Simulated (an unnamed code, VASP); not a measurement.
# V3S (P4_2/nbc): VASP beside the unnamed code, part 2 of 2

Wanted: the spread between two codes on one cell, functional and k mesh. Of the first pair: The structure shown is the start of the unnamed-code relaxation below; VASP solves that cell, so the two are compared at the walk's first step.

VASP 6.6.1 and the unnamed code.

So far. Step 4 (Side by side): The forces differ by 4.0 meV/Å r.m.s., which is 9.7 % of the r.m.s. force of 0.042 eV/Å (both taken over all components). Step 5 (unnamed code: relaxation, PBEsol): This is the run of step 2 again, met here at its other cell.

## Step 6: VASP: single point, PBEsol, relaxed cell, pair 2

Level of this step: PBEsol, no spin polarisation; plane waves and PAW (V_sv, S) (VASP).

The same cell, functional, mesh and smearing now go to VASP, with its own data sets.

Input file INCAR:

```
SYSTEM = V3S
PREC = Accurate
ENCUT = 500
EDIFF = 1E-06
NELM = 120
ISMEAR = -1
SIGMA = 0.05
LREAL = Auto
ALGO = Normal
GGA = PS
NBANDS = 208
LASPH = .TRUE.
LORBIT = 11
LWAVE = .FALSE.
LCHARG = .FALSE.
ISIF = 2
GGA_COMPAT = .FALSE.
KPAR = 4
```

Input file POSCAR:

```
V3S
1.0
    9.2063517755      0.0000000000      0.0000000000
    0.0000000000      9.2063517755      0.0000000000
    0.0000000000      0.0000000000      4.5926043611
V S
24 8
Direct
    0.0896020218      0.5896020218      0.5000000000
    0.4103979782      0.9103979782      0.0000000000
    0.7965023901      0.2965023901      0.0000000000
    0.7034976099      0.2034976099      0.5000000000
    0.0000000000      0.8534680007      0.7500000000
    0.0000000000      0.1465319993      0.7500000000
    0.5896020218      0.9103979782      0.5000000000
    0.9103979782      0.5896020218      0.0000000000
    0.7965023901      0.7034976099      0.5000000000
    0.2965023901      0.7965023901      0.5000000000
    0.5000000000      0.3534680007      0.7500000000
    0.5896020218      0.0896020218      0.0000000000
    0.5000000000      0.6465319993      0.7500000000
    0.9103979782      0.4103979782      0.5000000000
    0.1465319993      0.0000000000      0.2500000000
    0.4103979782      0.0896020218      0.5000000000
    0.2965023901      0.2034976099      0.0000000000
    0.0896020218      0.4103979782      0.0000000000
    0.3534680007      0.5000000000      0.2500000000
    0.8534680007      0.0000000000      0.2500000000
    0.2034976099      0.7034976099      0.0000000000
    0.7034976099      0.7965023901      0.0000000000
    0.6465319993      0.5000000000      0.2500000000
    0.2034976099      0.2965023901      0.5000000000
    0.0000000000      0.2094483607      0.2500000000
    0.0000000000      0.7905516393      0.2500000000
    0.5000000000      0.7094483607      0.2500000000
    0.5000000000      0.2905516393      0.2500000000
    0.2905516393      0.5000000000      0.7500000000
    0.2094483607      0.0000000000      0.7500000000
    0.7094483607      0.5000000000      0.7500000000
    0.7905516393      0.0000000000      0.7500000000
```

Input file KPOINTS:

```
Automatic mesh
0
Gamma
4 4 8
0 0 0
```

The projector-augmented-wave data sets are V_sv and S (PBE family, release 64).

Started as:

```console
mpirun -np 4 vasp_std
```

Output:

```text
[banner, memory and clock lines left out]
running    4 mpi-ranks, on    1 nodes
[...]
[... a notice as in an earlier step ...]

 LDA part: xc-table for (Slater+PW92), standard interpolation
 POSCAR, INCAR and KPOINTS ok, starting setup
[...]
entering main loop
       N       E                     dE             d eps       ncg     rms          rms(c)
DAV:   1     0.609306098490E+04    0.60931E+04   -0.19996E+05 12720   0.194E+03
DAV:   2     0.225095870267E+03   -0.58680E+04   -0.57648E+04 12584   0.668E+02
DAV:   3    -0.297048765419E+03   -0.52214E+03   -0.50756E+03 16536   0.200E+02
DAV:   4    -0.323714486331E+03   -0.26666E+02   -0.26235E+02 15480   0.395E+01
[...]
DAV:  17    -0.287359734921E+03    0.50061E-05   -0.58020E-05 15504   0.330E-02    0.139E-02
DAV:  18    -0.287359731943E+03    0.29782E-05   -0.11674E-05 12712   0.147E-02    0.620E-03
DAV:  19    -0.287359731292E+03    0.65121E-06   -0.76284E-07  8192   0.425E-03
   1 F= -.28735973E+03 E0= -.28726945E+03  d E =-.180557E+00
```

From OUTCAR (step 6):

```text
  Total        0.6792392      0.6792392      0.6790902      0.0000000     -0.0000000      0.0000000
  in kB        2.7957551      2.7957551      2.7951421      0.0000000     -0.0000000      0.0000000
  external PRESSURE =       2.7955508 kB  Pullay stress =       0.0000000 kB

 POSITION                                       TOTAL-FORCE (eV/Angst)
 -----------------------------------------------------------------------------------
      0.82491      5.42808      2.29630        -0.000077     -0.000077      0.000000
      3.77827      8.38144      0.00000         0.000077      0.000077     -0.000000
      7.33288      2.72971      0.00000        -0.005830     -0.005830      0.000000
      6.47665      1.87347      2.29630         0.005830      0.005830      0.000000
      0.00000      7.85733      3.44445        -0.000000     -0.010977      0.000000
      0.00000      1.34903      3.44445        -0.000000      0.010977      0.000000
      5.42808      8.38144      2.29630        -0.000077      0.000077     -0.000000
      8.38144      5.42808      0.00000         0.000077     -0.000077      0.000000
      7.33288      6.47665      2.29630        -0.005830      0.005830      0.000000
      2.72971      7.33288      2.29630        -0.005830     -0.005830      0.000000
      4.60318      3.25415      3.44445        -0.000000     -0.010977     -0.000000
      5.42808      0.82491      0.00000        -0.000077     -0.000077      0.000000
      4.60318      5.95220      3.44445        -0.000000      0.010977      0.000000
      8.38144      3.77827      2.29630         0.000077      0.000077     -0.000000
[...]
-----------------------------------------------------------------------------------
    total drift:                                0.000000     -0.000000      0.000000

  FREE ENERGIE OF THE ION-ELECTRON SYSTEM (eV)
  ---------------------------------------------------
  free  energy   TOTEN  =      -287.3597312920 eV

  energy  without entropy=     -287.1791747798  energy(sigma->0) =     -287.26945304

[... 1 part as in an earlier step ...]

[... 2 further parts left out ...]
[key lines of the parts left out:]
E-fermi :  11.8098
```

The run ends at a pressure of 0.28 GPa, with forces up to 0.011 eV/Å.

## Step 7: Comparison

What differs besides the data sets and the points named for the pairs above, as far as they apply: the cutoff is 420 eV in the unnamed code and 500 eV in VASP (PREC = Accurate, projectors in real space); the unnamed code's pressure holds a Pulay correction, VASP's none. Total energies have different zeros and are not compared.

Both answers:

```tsv
quantity	unnamed code	VASP	difference
pressure (GPa)	-0.01	0.28	-0.29
```

The largest component of a force difference here is 11 meV/Å.

## Step 8: What came out

| Property | Result |
| --- | --- |
| r.m.s. force difference (single point, PBEsol, start cell, pair 1) | 4.0 meV/Å |
| difference in pressure (single point, PBEsol, relaxed cell, pair 2) | -0.29 GPa |

**Reading.** The r.m.s. force difference is 4.0 meV/Å (single point, PBEsol, start cell, pair 1), within the 12 meV/Å picked in this series as the mark of a large difference. Such differences can come from data sets, numerical settings and the points named under the comparisons, not from the functional's error against experiment.

[Lines on the potential files, build, host, timing and source positions are cut from VASP's logs without a mark.]

[Logs are printed without paths, hosts, clocks, repeated set-up lines and the standing remarks that a program may print on its own settings, such as how far it seeks lower states.]

[Hosts, paths, dates, database ids (printed as entryN), source tags and the programs' standing remarks are cut or masked in the printed files.]

[VASP runs that did not converge can be left out without a line of their own.]
